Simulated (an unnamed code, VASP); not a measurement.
**BaO: VASP beside the unnamed code**

Wanted: the spread between two codes on one cell, functional and k mesh.

Calculated with the unnamed code; plane waves, with VASP 6.6.1 beside it; single point at PBEsol.

The database entry behind the starting cell differs from later determinations by our own check (0.1 to 0.3 % short, probably kX units), so it need not match the best structure at ambient conditions.

**1. The structure**

It takes space group Fm-3m (No. 225, cubic). Conventional cell: a = 5.523 Å, b = 5.523 Å, c = 5.523 Å, α = 90.00°, β = 90.00°, γ = 90.00°. Nearest to Ba lie 6 O at 2.76 Å. Nearest to O lie 6 Ba at 2.76 Å. Farther neighbours and most contacts between anions are not listed.

Structure file:

```cif
data_structure
_symmetry_space_group_name_H-M 'Fm-3m'
_symmetry_Int_Tables_number 225
_cell_length_a 5.5230
_cell_length_b 5.5230
_cell_length_c 5.5230
_cell_angle_alpha 90.000
_cell_angle_beta 90.000
_cell_angle_gamma 90.000
_cell_volume 168.47
loop_
_atom_site_label
_atom_site_type_symbol
_atom_site_symmetry_multiplicity
_atom_site_Wyckoff_symbol
_atom_site_fract_x
_atom_site_fract_y
_atom_site_fract_z
_atom_site_occupancy
Ba1 Ba 4 a 0.00000 0.00000 0.00000 1
O1 O 4 b 0.50000 0.00000 0.00000 1
```

**2. VASP: single point, PBEsol**

A single point gives forces, pressure and levels at one fixed geometry, so differences don't come from the geometry; what else differs is listed under the comparison.

Lines of VASP's logs that name or quote its potential files are left out.

Contents of INCAR:

```
SYSTEM = BaO
PREC = Accurate
ENCUT = 520
EDIFF = 1E-05
NELM = 100
ISMEAR = 0
SIGMA = 0.05
LREAL = .FALSE.
ALGO = Normal
GGA = PS
NBANDS = 14
LORBIT = 11
LWAVE = .FALSE.
LCHARG = .FALSE.
KPAR = 4
```

Contents of POSCAR:

```
BaO
1.0
    0.0000000000      2.7615000000      2.7615000000
    2.7615000000      0.0000000000      2.7615000000
    2.7615000000      2.7615000000      0.0000000000
Ba O
1 1
Direct
    0.0000000000      0.0000000000      0.0000000000
    0.5000000000      0.5000000000      0.5000000000
```

Contents of KPOINTS:

```
Automatic mesh
0
Gamma
6 6 6
0 0 0
```

The projector-augmented-wave data sets are Ba_sv and O (PBE family, release 64).

Run with:

```console
$ mpirun -np 4 vasp_std
```

Numbers of over 12 decimals in the logs are rounded to 6 here.

Log:

```text
[banner, memory and clock lines left out]
running    4 mpi-ranks, on    1 nodes
 distrk:  each k-point on    1 cores,    4 groups
 distr:  one band on    1 cores,    1 groups

 POSCAR found type information on POSCAR BaO
 POSCAR found :  2 types and       2 ions
|                                                                             |
|               ----> ADVICE to this user running VASP <----                  |
|                                                                             |
|     You enforced a specific xc type in the INCAR file but a different       |
|     [... a line on the potential file left out ...]
|     I HOPE YOU KNOW WHAT YOU ARE DOING!                                     |
|                                                                             |

 LDA part: xc-table for (Slater+PW92), standard interpolation
 POSCAR, INCAR and KPOINTS ok, starting setup
 FFT: planning ... GRIDC
 FFT: planning ... GRID_SOFT
 FFT: planning ... GRID
 WAVECAR not read
 entering main loop
       N       E                     dE             d eps       ncg     rms          rms(c)
DAV:   1     0.780367786085E+02    0.78037E+02   -0.79816E+03   448   0.106E+03
DAV:   2    -0.105935858200E+02   -0.88630E+02   -0.77691E+02   634   0.205E+02
DAV:   3    -0.147003263830E+02   -0.41067E+01   -0.40677E+01   528   0.457E+01
DAV:   4    -0.147620506942E+02   -0.61724E-01   -0.61711E-01   526   0.545E+00
DAV:   5    -0.147638616380E+02   -0.18109E-02   -0.18108E-02   558   0.811E-01    0.908E+00
DAV:   6    -0.126717238840E+02    0.20921E+01   -0.83119E+00   454   0.221E+01    0.634E+00
DAV:   7    -0.124393778203E+02    0.23235E+00   -0.69571E-01   528   0.659E+00    0.225E+00
DAV:   8    -0.123982360396E+02    0.41142E-01   -0.97993E-02   532   0.312E+00    0.535E-01
DAV:   9    -0.123985734987E+02   -0.33746E-03   -0.78882E-03   528   0.805E-01    0.177E-01
DAV:  10    -0.123991829174E+02   -0.60942E-03   -0.16021E-03   472   0.323E-01    0.461E-02
DAV:  11    -0.123991444184E+02    0.38499E-04   -0.13722E-04   526   0.114E-01    0.234E-02
DAV:  12    -0.123991458846E+02   -0.14662E-05   -0.11969E-05   404   0.307E-02
   1 F= -.12399146E+02 E0= -.12399146E+02  d E =-.127685E-19
```

Hardware: 4 MPI ranks of AMD EPYC 9R45 (Zen 5), shared host.

From OUTCAR (step 2):

```text
ion  position               nearest neighbor table
   1  0.000  0.000  0.000-   2 2.76   2 2.76   2 2.76   2 2.76   2 2.76   2 2.76
   2  0.500  0.500  0.500-   1 2.76   1 2.76   1 2.76   1 2.76   1 2.76   1 2.76

  LATTYP: Found a face centered cubic cell.
 ALAT       =     5.5230000000

 Subroutine GETGRP returns: Found 48 space group operations
 (whereof 48 operations were pure point group operations)

The static configuration has the point symmetry O_h .

 Found     16 irreducible k-points:

   k-points           NKPTS =     16   k-points in BZ     NKDIM =     16   number of bands    NBANDS=     14

   dimension x,y,z NGX =    30 NGY =   30 NGZ =   30
   dimension x,y,z NGXF=    60 NGYF=   60 NGZF=   60

   ENCUT  =  520.0 eV  38.22 Ry    6.18 a.u.   7.26  7.26  7.26*2*pi/ulx,y,z

   NELECT =      16.0000    total number of electrons

 k-points in reciprocal lattice and weights: Automatic mesh
   0.00000000  0.00000000  0.00000000       0.005
   0.16666667  0.00000000  0.00000000       0.037
   0.33333333  0.00000000  0.00000000       0.037
   0.50000000  0.00000000  0.00000000       0.019
   0.16666667  0.16666667  0.00000000       0.028
   0.33333333  0.16666667  0.00000000       0.111
   0.50000000  0.16666667  0.00000000       0.111
  -0.33333333  0.16666667  0.00000000       0.111
  -0.16666667  0.16666667  0.00000000       0.056
[...]
-0.33333333  0.33333333  0.16666667       0.111
  -0.33333333  0.50000000  0.16666667       0.056

 average (electrostatic) potential at core
       1 -35.7049       2 -70.8131

 E-fermi :   2.0750

 k-point     1 :       0.0000    0.0000    0.0000
  band No.  band energies     occupation
    ...
      4      -8.5478      2.00000
      5      -8.5478      2.00000
      6       1.3908      2.00000
      7       1.3908      2.00000
      8       1.3908      2.00000
      9       5.1685      0.00000
     10       6.3940      0.00000
     11       6.3940      0.00000
     12       6.3940      0.00000
     13       8.7047      0.00000
    ...

 k-point     2 :       0.1667    0.0000    0.0000
  band No.  band energies     occupation
    ...
      4      -8.5800      2.00000
      5      -8.5800      2.00000
      6       0.8260      2.00000
      7       1.0476      2.00000
      8       1.0476      2.00000
      9       6.0800      0.00000
     10       6.4092      0.00000
     11       6.9109      0.00000
     12       6.9109      0.00000
     13       9.4032      0.00000
    ...

 k-point     3 :       0.3333    0.0000    0.0000
  band No.  band energies     occupation
    ...
      4      -8.6421      2.00000
      5      -8.6421      2.00000
      6       0.0108      2.00000
      7       0.4718      2.00000
      8       0.4718      2.00000
      9       6.3210      0.00000
     10       8.1587      0.00000
     11       8.1587      0.00000
     12       8.5737      0.00000
     13      10.9637      0.00000
    ...

  Total        0.1145373      0.1145373      0.1145373      0.0000000     -0.0000000      0.0000000
  in kB        4.3570480      4.3570480      4.3570480      0.0000000     -0.0000000      0.0000000
  external PRESSURE =       4.3570480 kB  Pullay stress =       0.0000000 kB

  energy-cutoff  :      520.00
  volume of cell :       42.12
      direct lattice vectors                 reciprocal lattice vectors
     0.000000000  2.761500000  2.761500000    -0.181061018  0.181061018  0.181061018
     2.761500000  0.000000000  2.761500000     0.181061018 -0.181061018  0.181061018
     2.761500000  2.761500000  0.000000000     0.181061018  0.181061018 -0.181061018

 POSITION                                       TOTAL-FORCE (eV/Angst)
 -----------------------------------------------------------------------------------
      0.00000      0.00000      0.00000         0.000000     -0.000000      0.000000
      2.76150      2.76150      2.76150        -0.000000      0.000000     -0.000000
 -----------------------------------------------------------------------------------
    total drift:                                0.000000      0.000000      0.000000

  FREE ENERGIE OF THE ION-ELECTRON SYSTEM (eV)
  ---------------------------------------------------
  free  energy   TOTEN  =       -12.3991458846 eV

  energy  without entropy=      -12.3991458846  energy(sigma->0) =      -12.39914588

 total charge
# of ion       s       p       d       tot
------------------------------------------
    1        2.014   5.611   0.348   7.973
    2        1.555   3.362   0.000   4.917
--------------------------------------------------
tot          3.569   8.973   0.348  12.889

[... 3 further parts left out ...]
```

The run ends at a pressure of 0.44 GPa.

**3. The unnamed code: single point, PBEsol**

The unnamed code runs on its default PAW (the set named soft_2) files.

The same cell, functional, mesh and smearing now go to the unnamed code, which takes its cutoff from its data sets.

Contents of input.yaml:

```yaml
crystal:
  lattice:
    - [0.0, 2.7615, 2.7615]
    - [2.7615, 0.0, 2.7615]
    - [2.7615, 2.7615, 0.0]
  atoms:
    - { symbol: Ba, position: [0.0, 0.0, 0.0] }
    - { symbol: O, position: [0.5, 0.5, 0.5] }
hamiltonian:
  xc: pbesol
  pseudopotentials: { kind: paw }
kpoints:
  mp_grid: { grid: [6, 6, 6] }
scf:
  occupations: { method: gaussian, width: 0.05 }
  n_extra_bands: 4
output:
  forces: true
  stress: true
  eigenvalues: true
  write_density: true
  write_potential: true
  elf: true
  volumetric_format: npy
```

Run with:

```console
$ dft run input.yaml --threads 2 --pin off --max-ram 4608MiB --backend cpu --events-out ev --progress --plain --runs-dir out
```

Log:

```text
scf.n_extra_bands = 4 over 8 filled bands (N_el = 16.0): the run solves 12 bands
Engine: dft, aarch64-unknown-linux-gnu
Pseudopotentials: kind: paw
Pseudopotential: Ba, paw, valence charge 10, recommended cutoff 420 eV (normal), Ba.paw
Pseudopotential: O, paw, valence charge 6, recommended cutoff 420 eV (normal), O.paw
Functional definition: PBEsol
  exchange = pbesol_x
  correlation = pbesol_c
Crystal: 2 atoms, lattice volume = 42.118 Å³
Basis set: ecut = 420 eV, 869 PW (Γ), exchange–correlation on 54×54×54 points (8 copies of the dense FFT grid, shifted against one another)
Bands: 12, of which v1, the nominal top of the filled ones, is band 8 counted from 1 (7 counted from 0)
Symmetry: 48 space group operations
Space group: Fm-3m (ITA 225), of the structure as read, at distance tolerance 3.5e-5 Å
k-points: 16 of 216
Non-local potential: Ba, projectors of the file, l = 0: 3, l = 1: 2, l = 2: 2, l = 3: 2
Non-local potential: O, projectors of the file, l = 0: 2, l = 1: 2, l = 2: 1
PAW form: soft (Blöchl's): semilocal exchange-correlation on the pseudo side does not see the compensation charge
PAW frozen core: Ba, regenerated for the run's functional, and the local potential with it (the file was generated under x = pbe(κ = 0.804, μ = 0.219515), c = pbe(β = 0.066725))
PAW frozen core: O, regenerated for the run's functional, and the local potential with it (the file was generated under x = pbe(κ = 0.804, μ = 0.219515), c = pbe(β = 0.066725))
PAW one-centre angular grid: Ba, 194 points (default); XC on 64 Gauss nodes
PAW one-centre angular grid: O, 110 points (default); XC on 64 Gauss nodes
Initial density: superposition of atomic densities (neutral atoms: chi_scale 0, normalization atom), corrected by the library's trained network
Initial wavefunctions: pseudopotential atomic-orbital guess
Functional: x = pbesol(κ = 0.804, μ = 0.123457), c = pbesol(β = 0.046)
SCF iter   1: F=—  HF=-6426.103408 eV  |F-HF|=—  |Δ(HF+E_count)|=         —  Δρ=1.38e-2  dr2=8.03e-2  ethr=1.77e-3  ⟨swp⟩=7.9  Hψ=1522  notcnv=0
preconditioner: auto → none  [insulator: Δε(μ)=1.677 eV  Ē_g=13.124 eV  σ=0.050 eV  W_gap=1.00  n_scr=14 (ndim 8)  ℏωp=21.4 eV  f_vac=0.000  D(μ)=0.00/eV (n_scr^D=0)  ε∞_Penn≈3.7]
SCF iter   2: F=—  HF=-6426.086028 eV  |F-HF|=—  |Δ(HF+E_count)|=   1.74e-2  Δρ=2.57e-3  dr2=3.77e-3  ethr=5.02e-4  ⟨swp⟩=2.6  Hψ=448  notcnv=0
SCF iter   3: F=—  HF=-6426.085497 eV  |F-HF|=—  |Δ(HF+E_count)|=   5.31e-4  Δρ=5.86e-4  dr2=5.89e-5  ethr=2.35e-5  ⟨swp⟩=2.0  Hψ=237  notcnv=0
SCF iter   4: F=—  HF=-6426.085510 eV  |F-HF|=—  |Δ(HF+E_count)|=   1.36e-5  Δρ=1.72e-4  dr2=1.42e-5  ethr=3.68e-7  ⟨swp⟩=2.1  Hψ=249  notcnv=0
iter 5 did not close the SCF: its close was put off for the readings that it lacked (scf_convergence_deferred on its scf_iter line)
SCF iter   5: F=-6426.085508 eV  HF=-6426.085508 eV  |F-HF|=8.24e-8  |Δ(HF+E_count)|=   2.41e-6  Δρ=1.47e-5  dr2=9.62e-8  ethr=8.87e-8  ⟨swp⟩=2.1  Hψ=243  notcnv=0
SCF iter   6: F=-6426.085508 eV  HF=-6426.085508 eV  |F-HF|=2.51e-9  |Δ(HF+E_count)|=   1.90e-8  Δρ=2.72e-6  dr2=3.20e-9  ethr=6.01e-10  ⟨swp⟩=7.4  Hψ=1373  notcnv=0
SCF 1 converged in 6 iterations: F = -6426.085508 eV  dr2 = 3.20e-9
  greatest PAW one-centre occupation: 0.955 electrons in one spin orbital (limit 2), on the Ba atom at site 0 (counted from 0), in its partial waves of l = 0
SCF converged after 6 iterations
Free energy (F): -6426.085508 eV
Harris-Foulkes:  -6426.085508 eV  (|F-HF|=2.51e-9)
Internal energy: -6426.085508 eV  (E = F + TS)
E sigma→0 (E₀):  -6426.085508 eV
Fermi energy:    9.486561 eV
--- Per-component energies (eV) ---
  E_band       = -15.141921
  E_kinetic    = 344.067961
  E_local      = -557.400205  (includes V_loc(G=0)·N_el)
  E_nonlocal   = 106.647612
  E_hartree    = 197.399024
  E_xc         = -241.398484
  E_vxc        = -231.290075  (∫ρ·V_xc dr)
  E_paw        = -5292.267587  (= ΣΔE_a)
  E_vpaw       = -71.966391  (= ΣTr[D̂ρ^β])
  E_aug_tail   = 0.002362  (compensation charges beyond the density's cutoff)
  E_ewald      = -983.322913
  E_core_change = 0.186721  (= ΣΔE_core)
  E_smearing   = -0.000000  (= −TS)
  E_closure    = -0.000000  (closes the sum)
  Σ components = -6426.085508   (vs F -6426.085508, Δ=0.00e0)
--- Forces (eV/Å), atoms counted from 1 ---
  atom   1  Ba    -0.00000000     0.00000000     0.00000000
  atom   2  O      0.00000000    -0.00000000    -0.00000000
  max |Σ_I F_I| component: 3.98e-29 eV/Å
--- Stress (GPa, compression-positive) ---
       -1.348931       0.000000      -0.000000
        0.000000      -1.348931       0.000000
       -0.000000       0.000000      -1.348931
  P = ⅓ Tr σ = -1.3489 GPa (-13.489 kbar)
--- Band table (eV; the first three rows and the last of 16) ---
  k-point 0: bands = [... 4 lower, -1.6946, 8.0475, 8.0475, 8.0475, 11.9886, 13.2269, 13.2269, 13.2269]
  k-point 1: bands = [... 4 lower, -1.7265, 7.5294, 7.7433, 7.7433, 12.8153, 13.1861, 13.6941, 13.6941]
  k-point 2: bands = [... 4 lower, -1.7882, 6.7760, 7.2236, 7.2236, 13.0294, 14.8728, 14.8728, 15.1921]
  k-point 15: bands = [... 4 lower, -1.9077, 7.3936, 8.2507, 8.4056, 11.6893, 14.4938, 15.2574, 17.7871]
```

It took 1.3 s on 2 threads of Arm Neoverse N1, shared host; peak memory 0.27 GiB; 2 s of CPU time.

The column dr2 measures how far the density is from self-consistency, as an energy; F and HF (Harris–Foulkes) agree once it is small.

The run ends at a pressure of -1.35 GPa.

**4. Comparison**

Known differences besides the PAW data sets themselves: the cutoff is 420 eV in the unnamed code and 520 eV in VASP; the unnamed code makes its cores anew for this functional, VASP keeps those of its PBE data sets; VASP leaves aspherical gradient terms in its spheres out (LASPH is not set), the unnamed code keeps them. Total energies have different zeros and are not compared.

The two programs side by side:

| quantity | unnamed code | VASP | difference |
| --- | --- | --- | --- |
| pressure (GPa) | -1.35 | 0.44 | -1.78 |
| gap on the k mesh (eV) | 1.905 | 1.837 | +0.068 |

The unnamed code's pressure holds a Pulay correction of 0.31 GPa; VASP's holds none.

**5. Further runs**

The difference is large enough to ask for its cause, so further runs change the set-up of one program at a time, as the table lists.

| run | difference in pressure (GPa) |
| --- | --- |
| as above | -1.8 |
| cores kept as stored, as VASP does, whose cores stay as stored | -1.8 |
| unnamed code's all-electron LAPW method | -1.8 |
| unnamed code's larger PAW set (cutoff 900 eV) | -1.8 |
| norm-conserving potentials (cutoff 1143 eV) | -1.9 |

Wall times of the further runs, in the table's order: the unnamed code 0.94 s, the unnamed code 4.8 s, the unnamed code 2.2 s and the unnamed code 2.6 s, on 2 threads of Arm Neoverse N1, shared host.

**6. Outcome**

```yaml
difference_in_pressure_single_point_pbesol: -1.8 GPa
difference_in_gap_on_the_k_mesh_single_point_pbesol: 0.068 eV
```

In words: The difference in pressure is -1.8 GPa (single point, PBEsol), beyond the 1 GPa picked in this series as the mark of a large difference. For single point, PBEsol: no further run halves the difference in pressure; only the unnamed code's side was varied, and the unnamed code's runs with other potentials lie closer to each other than to VASP, which for this quantity points to VASP's side; this was not tested here. The all-electron run, which needs no data set, lies 1.8 GPa from VASP and 0.011 GPa from the unnamed code's PAW result, so it sides with the unnamed code. How closely two codes agree says nothing of how well the functional describes the real material.

[Lines on the potential files, build, host, timing and source positions are cut from VASP's logs without a mark.]

[Logs are printed without paths, hosts, clocks, repeated set-up lines and the standing remarks that a program may print on its own settings, such as how far it seeks lower states.]

[Hosts, paths, dates, database ids (printed as entryN), source tags and the programs' standing remarks are cut or masked in the printed files.]
